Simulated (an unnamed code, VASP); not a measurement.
**NdN in two plane-wave programs**

Wanted: the spread between two codes on one cell, functional and k mesh. The cell is taken from a series of VASP runs on this material, whose earlier steps may have relaxed, scaled or displaced it; both programs get it as it stands.

Main program and level: unnamed code; plane waves, with VASP 6.6.1 beside it; single point at PBEsol with D3(BJ), DFT+U and band structure at PBEsol with D3(BJ), DFT+U.

In doubt: a part-filled 4f shell, where there is one, can sit in one of many states, so energies may not be the lowest and differences between runs may mislead; derivatives with an open 4f shell can jump between states, which bears on forces and vibrations.

## (1) The starting structure

The structure is cubic, space group Fm-3m (No. 225). Conventional cell: a = 5.132 Å, b = 5.132 Å, c = 5.132 Å, α = 90.00°, β = 90.00°, γ = 90.00°. Nearest to Nd lie 6 N at 2.57 Å. Nearest to N lie 6 Nd at 2.57 Å. Farther neighbours and most contacts between anions are not listed.

## (2) VASP: single point, PBEsol with D3(BJ), DFT+U

A single point gives forces, pressure and levels at one fixed geometry, so differences don't come from the geometry; what else differs is listed under the comparison.

Lines of VASP's logs that name or quote its potential files are left out.

File INCAR:

```
SYSTEM = NdN
PREC = Accurate
ENCUT = 520
EDIFF = 1E-06
NELM = 150
ISMEAR = 0
SIGMA = 0.05
LREAL = .FALSE.
ALGO = Normal
GGA = PS
IVDW = 12
NBANDS = 27
ISPIN = 2
MAGMOM = 3 -3 0 0
LDAU = .TRUE.
LDAUTYPE = 2
LDAUL = 3 -1
LDAUU = 7 0
LDAUJ = 0 0
LDAUPRINT = 1
LASPH = .TRUE.
LMAXMIX = 6
AMIX = 0.2
BMIX = 1E-04
AMIX_MAG = 0.8
BMIX_MAG = 1E-04
LORBIT = 11
LWAVE = .FALSE.
LCHARG = .FALSE.
KPAR = 4
ISIF = 2
```

File POSCAR:

```
NdN
1.0
    0.0000000000      2.5660000000      2.5660000000
    2.5660000000      0.0000000000      2.5660000000
    5.1320000000      5.1320000000      0.0000000000
Nd N
2 2
Direct
    0.5000000000      0.5000000000      0.2500000000
    0.5000000000      0.5000000000      0.7500000000
    0.0000000000      0.0000000000      0.0000000000
    0.0000000000      0.0000000000      0.5000000000
```

File KPOINTS:

```
Automatic mesh
0
Gamma
8 8 8
0 0 0
```

PAW data sets: Nd and N (PBE family, release 64).

The run is started by

```
$ mpirun -np 4 vasp_std
```

Numbers of over 12 decimals in the logs are rounded to 6 here.

What it wrote:

```text
[banner, memory and clock lines left out]
running    4 mpi-ranks, on    1 nodes
 distrk:  each k-point on    1 cores,    4 groups
 distr:  one band on    1 cores,    1 groups

 POSCAR found type information on POSCAR NdN
 POSCAR found :  2 types and       4 ions
|                                                                             |
|               ----> ADVICE to this user running VASP <----                  |
|                                                                             |
|     You enforced a specific xc type in the INCAR file but a different       |
|     [... a line on the potential file left out ...]
|     I HOPE YOU KNOW WHAT YOU ARE DOING!                                     |
|                                                                             |

 LDA part: xc-table for (Slater+PW92), standard interpolation
 POSCAR, INCAR and KPOINTS ok, starting setup
 FFT: planning ... GRIDC
 FFT: planning ... GRID_SOFT
 FFT: planning ... GRID
 WAVECAR not read
 entering main loop
       N       E                     dE             d eps       ncg     rms          rms(c)
DAV:   1     0.429480636808E+03    0.42948E+03   -0.14046E+04  8820   0.354E+03
DAV:   2     0.563719823629E+02   -0.37311E+03   -0.36213E+03 10716   0.532E+02
DAV:   3    -0.243204734281E+02   -0.80692E+02   -0.78152E+02 13478   0.336E+02
DAV:   4    -0.365788827192E+02   -0.12258E+02   -0.11811E+02 13319   0.117E+02
DAV:   5    -0.382860808585E+02   -0.17072E+01   -0.16249E+01 13602   0.244E+01    0.610E+01
DAV:   6    -0.277872342772E+02    0.10499E+02   -0.32184E+02 12076   0.163E+02    0.907E+01
DAV:   7    -0.221280772598E+02    0.56592E+01   -0.10862E+02 13726   0.194E+02    0.819E+01
DAV:   8    -0.261532712445E+02   -0.40252E+01   -0.69143E+01 13848   0.599E+01    0.777E+01
DAV:   9    -0.281269447933E+02   -0.19737E+01   -0.14082E+02 13752   0.329E+01    0.646E+01
DAV:  10    -0.249826907343E+02    0.31443E+01   -0.10666E+01 13850   0.353E+01    0.525E+01
DAV:  11     0.219532717973E+02    0.46936E+02   -0.30647E+01 12320   0.104E+02    0.203E+01
DAV:  12     0.585919890269E+01   -0.16094E+02   -0.28169E+00 13915   0.268E+01    0.275E+01
DAV:  13    -0.267869502369E+02   -0.32646E+02   -0.73809E+00 11923   0.618E+01    0.148E+01
DAV:  14    -0.291435589235E+02   -0.23566E+01   -0.19014E+00 14029   0.202E+01    0.940E+00
[...]
DAV:  76    -0.317001375164E+02    0.81492E-06   -0.22381E-04 10776   0.277E-01    0.279E-02
DAV:  77    -0.317001386922E+02   -0.11758E-05   -0.44738E-04 10818   0.398E-01    0.298E-02
DAV:  78    -0.317001369034E+02    0.17888E-05   -0.21648E-04 12872   0.232E-01    0.180E-02
DAV:  79    -0.317001385330E+02   -0.16296E-05   -0.59469E-06  7630   0.382E-02    0.173E-02
DAV:  80    -0.317001405914E+02   -0.20584E-05   -0.93256E-06  6252   0.800E-02    0.133E-02
DAV:  81    -0.317001431927E+02   -0.26013E-05   -0.13967E-04 10422   0.230E-01    0.531E-03
DAV:  82    -0.317001444032E+02   -0.12105E-05   -0.30666E-06  6696   0.300E-02    0.451E-03
DAV:  83    -0.317001446591E+02   -0.25590E-06   -0.20064E-06  5814   0.258E-02
   1 F= -.33072372E+02 E0= -.33067207E+02  d E =-.103297E-01  mag=     0.0000
```

OUTCAR, selected parts (step 2):

```text
ion  position               nearest neighbor table
   1  0.500  0.500  0.250-   3 2.57   3 2.57   4 2.57   3 2.57   4 2.57   4 2.57
   2  0.500  0.500  0.750-   4 2.57   3 2.57   4 2.57   3 2.57   4 2.57   3 2.57
   3  0.000  0.000  0.000-   2 2.57   1 2.57   2 2.57   1 2.57   2 2.57   1 2.57
   4  0.000  0.000  0.500-   1 2.57   1 2.57   2 2.57   1 2.57   2 2.57   2 2.57

  LATTYP: Found a trigonal (rhomboedric) cell.
 ALAT       =     6.2853906800
 COS(alpha) =     0.8333333333

 Subroutine GETGRP returns: Found 12 space group operations
 (whereof 12 operations were pure point group operations)

The static configuration has the point symmetry D_3d.

 Found     65 irreducible k-points:

   k-points           NKPTS =     65   k-points in BZ     NKDIM =     65   number of bands    NBANDS=     27

   dimension x,y,z NGX =    28 NGY =   28 NGZ =   54
   dimension x,y,z NGXF=    56 NGYF=   56 NGZF=  108

   ENCUT  =  520.0 eV  38.22 Ry    6.18 a.u.   6.75  6.75 13.49*2*pi/ulx,y,z

   NELECT =      38.0000    total number of electrons

 k-points in reciprocal lattice and weights: Automatic mesh
   0.00000000  0.00000000  0.00000000       0.002
   0.12500000  0.00000000  0.00000000       0.012
   0.25000000  0.00000000  0.00000000       0.012
   0.37500000  0.00000000  0.00000000       0.012
   0.50000000  0.00000000  0.00000000       0.006
   0.12500000  0.12500000  0.00000000       0.012
   0.25000000  0.12500000  0.00000000       0.023
   0.37500000  0.12500000  0.00000000       0.023
   0.50000000  0.12500000  0.00000000       0.023
[...]
0.00000000  0.00000000  0.50000000       0.002
   0.50000000  0.00000000  0.50000000       0.006

atom =   1  type =  1  l = 3

 onsite density matrix

spin component  1

  0.4091 -0.1931  0.0600 -0.0615  0.1155  0.1762  0.2102
 -0.1931  0.7301 -0.1496 -0.2443 -0.1496 -0.0000  0.1931
  0.0600 -0.1496  0.3781 -0.0827 -0.2126 -0.2727 -0.1155
 -0.0615 -0.2443 -0.0827  0.4556 -0.0827  0.0000  0.0615
  0.1155 -0.1496 -0.2126 -0.0827  0.3781  0.2727 -0.0600
  0.1762 -0.0000 -0.2727  0.0000  0.2727  0.3317  0.1762
  0.2102  0.1931 -0.1155  0.0615 -0.0600  0.1762  0.4091

spin component  2

  0.0054  0.0001  0.0022  0.0002  0.0000  0.0000 -0.0004
  0.0001  0.0005  0.0001  0.0001  0.0001  0.0000 -0.0001
[...]
o =  0.0068  v = -0.6121 -0.0000 -0.4928  0.2065  0.3858 -0.0542 -0.4337  0.0000  0.0000  0.0000  0.0000  0.0000  0.0000  0.0000      0.0000  0.0000  0.0000  0.0000  0.0000  0.0000  0.0000  0.0000  0.0000  0.0000  0.0000  0.0000  0.0000  0.0000
  o =  0.0068  v = -0.2031  0.0000 -0.0890  0.7880 -0.3193  0.0142  0.4773  0.0000  0.0000  0.0000  0.0000  0.0000  0.0000  0.0000      0.0000  0.0000  0.0000  0.0000  0.0000  0.0000  0.0000  0.0000  0.0000  0.0000  0.0000  0.0000  0.0000  0.0000
  o =  0.0078  v = -0.4563 -0.0236 -0.3535 -0.5772 -0.3535 -0.0000  0.4563  0.0000  0.0000  0.0000  0.0000  0.0000  0.0000  0.0000      0.0000  0.0000  0.0000  0.0000  0.0000  0.0000  0.0000  0.0000  0.0000  0.0000  0.0000  0.0000  0.0000  0.0000
  o =  0.0088  v =  0.0000  0.0000  0.0000  0.0000  0.0000  0.0000  0.0000 -0.3937 -0.5060 -0.3050 -0.4980 -0.3050 -0.0000  0.3937      0.0000  0.0000  0.0000  0.0000  0.0000  0.0000  0.0000  0.0000  0.0000  0.0000  0.0000  0.0000  0.0000  0.0000
  o =  0.5590  v =  0.0000  0.0000  0.0000  0.0000  0.0000  0.0000  0.0000 -0.6406  0.0000 -0.4805  0.2763  0.2784  0.0666 -0.4478      0.0000  0.0000  0.0000  0.0000  0.0000  0.0000  0.0000  0.0000  0.0000  0.0000  0.0000  0.0000  0.0000  0.0000
  o =  0.5590  v =  0.0000  0.0000  0.0000  0.0000  0.0000  0.0000  0.0000  0.0706 -0.0000  0.1429 -0.7651  0.4169  0.0241 -0.4636      0.0000  0.0000  0.0000  0.0000  0.0000  0.0000  0.0000  0.0000  0.0000  0.0000  0.0000  0.0000  0.0000  0.0000
  o =  0.9783  v =  0.0000  0.0000  0.0000  0.0000  0.0000  0.0000  0.0000  0.2309 -0.8625  0.1789  0.2921  0.1789 -0.0000 -0.2309      0.0000  0.0000  0.0000  0.0000  0.0000  0.0000  0.0000  0.0000  0.0000  0.0000  0.0000  0.0000  0.0000  0.0000
  o =  0.9787  v =  0.0000  0.0000  0.0000  0.0000  0.0000  0.0000  0.0000 -0.3536  0.0000  0.4564 -0.0000 -0.4564 -0.5774 -0.3536      0.0000  0.0000  0.0000  0.0000  0.0000  0.0000  0.0000  0.0000  0.0000  0.0000  0.0000  0.0000  0.0000  0.0000

 average (electrostatic) potential at core
       1 -55.4054       2 -55.4054       3 -62.0024       4 -62.0024

 E-fermi :   5.1713

 spin component 1
 k-point     1 :       0.0000    0.0000    0.0000
  band No.  band energies     occupation
    ...
     14       2.7185      1.00000
     15       2.7185      1.00000
     16       3.9592      1.00000
     17       3.9593      1.00000
     18       4.7880      1.00000
     19       5.9768      0.00000
     20       5.9770      0.00000
     21       7.9308      0.00000
     22       7.9443      0.00000
     23       7.9443      0.00000
    ...

 k-point     2 :       0.1250    0.0000    0.0000
  band No.  band energies     occupation
    ...
     14       2.9845      1.00000
     15       3.0135      1.00000
     16       3.5774      1.00000
     17       3.7946      1.00000
     18       4.3481      1.00000
     19       5.5727      0.00000
     20       5.6794      0.00000
     21       8.0036      0.00000
     22       8.2299      0.00000
     23       8.3195      0.00000
    ...

 k-point     3 :       0.2500    0.0000    0.0000
  band No.  band energies     occupation
    ...
     14       2.9085      1.00000
     15       3.3166      1.00000
     16       3.5305      1.00000
     17       3.6482      1.00000
     18       3.6844      1.00000
     19       5.1839      0.36018
     20       5.3780      0.00000
     21       7.1082      0.00000
     22       8.4290      0.00000
     23       8.8753      0.00000
    ...

 k-point     4 :       0.3750    0.0000    0.0000
  band No.  band energies     occupation
    ...
     15       2.9753      1.00000
     16       4.0217      1.00000
     17       4.2142      1.00000
     18       4.2204      1.00000
     19       5.0435      0.99985
     20       5.4441      0.00000
     21       5.7811      0.00000
     22       9.1577      0.00000
     23       9.3046      0.00000
     24       9.3222      0.00000
    ...

 k-point     5 :       0.5000    0.0000    0.0000
  band No.  band energies     occupation
    ...
     15       2.7494      1.00000
     16       4.3791      1.00000
     17       4.4992      1.00000
     18       4.6064      1.00000
     19       4.9726      1.00000
     20       5.1903      0.29496
     21       5.6017      0.00000
     22       9.2367      0.00000
     23       9.3360      0.00000
     24       9.5662      0.00000
    ...

 k-point     6 :       0.1250    0.1250    0.0000
  band No.  band energies     occupation
    ...
     14       2.8675      1.00000
     15       3.2280      1.00000
     16       3.2876      1.00000
     17       3.9526      1.00000
     18       4.4384      1.00000
     19       5.5647      0.00000
     20       5.8019      0.00000
     21       7.2360      0.00000
     22       8.6586      0.00000
     23       8.7665      0.00000
    ...

 Edisp (eV)   -1.37223

  Total      -2.69902    -2.69902    -2.69902     0.29703    -0.29703    -0.29703
  in kB     -63.98627   -63.98627   -63.98627     7.04172    -7.04172    -7.04172
  external pressure =      -63.99 kB  Pullay stress =        0.00 kB

  energy-cutoff  :      520.00
  volume of cell :       67.58
      direct lattice vectors                 reciprocal lattice vectors
     0.000000000  2.566000000  2.566000000    -0.194855807  0.194855807  0.194855807
     2.566000000  0.000000000  2.566000000     0.194855807 -0.194855807  0.194855807
     5.132000000  5.132000000  0.000000000     0.097427903  0.097427903 -0.097427903

 POSITION                                       TOTAL-FORCE (eV/Angst)
 -----------------------------------------------------------------------------------
      2.56600      2.56600      2.56600        -0.000000     -0.000000      0.000000
      5.13200      5.13200      2.56600         0.000000      0.000000      0.000000
      0.00000      0.00000      0.00000         0.000000     -0.000000     -0.000000
      2.56600      2.56600      0.00000         0.000000     -0.000000      0.000000
 -----------------------------------------------------------------------------------
    total drift:                                0.000000      0.000000      0.000000

  FREE ENERGIE OF THE ION-ELECTRON SYSTEM (eV)
  ---------------------------------------------------
  free  energy   TOTEN  =       -33.0723717751 eV

  energy  without entropy=      -33.0620420929  energy(sigma->0) =      -33.06720693

 total charge
# of ion       s       p       d       f       tot
--------------------------------------------------
    1        1.979   5.422   0.544   3.116  11.061
    2        1.979   5.422   0.544   3.116  11.061
    3        1.256   2.328   0.000   0.000   3.584
    4        1.256   2.328   0.000   0.000   3.584
--------------------------------------------------
tot          6.469  15.500   1.088   6.233  29.290

 magnetization (x)
# of ion       s       p       d       f       tot
--------------------------------------------------
    1       -0.009  -0.112   0.044   3.059   2.981
    2        0.009   0.112  -0.044  -3.059  -2.981
    3        0.000   0.000   0.000   0.000   0.000
    4        0.000   0.000   0.000   0.000   0.000
--------------------------------------------------
tot          0.000   0.000   0.000  -0.000  -0.000

[... 1 further part left out ...]
```

At this level the cell is under a tension of 6.4 GPa, so at these settings it is away from equilibrium.

[end of part 1 of 3]

[Lines on the potential files, build, host, timing and source positions are cut from VASP's logs without a mark.]

[Logs are printed without paths, hosts, clocks, repeated set-up lines and the standing remarks that a program may print on its own settings, such as how far it seeks lower states.]

[Hosts, paths, dates, database ids (printed as entryN), source tags and the programs' standing remarks are cut or masked in the printed files.]
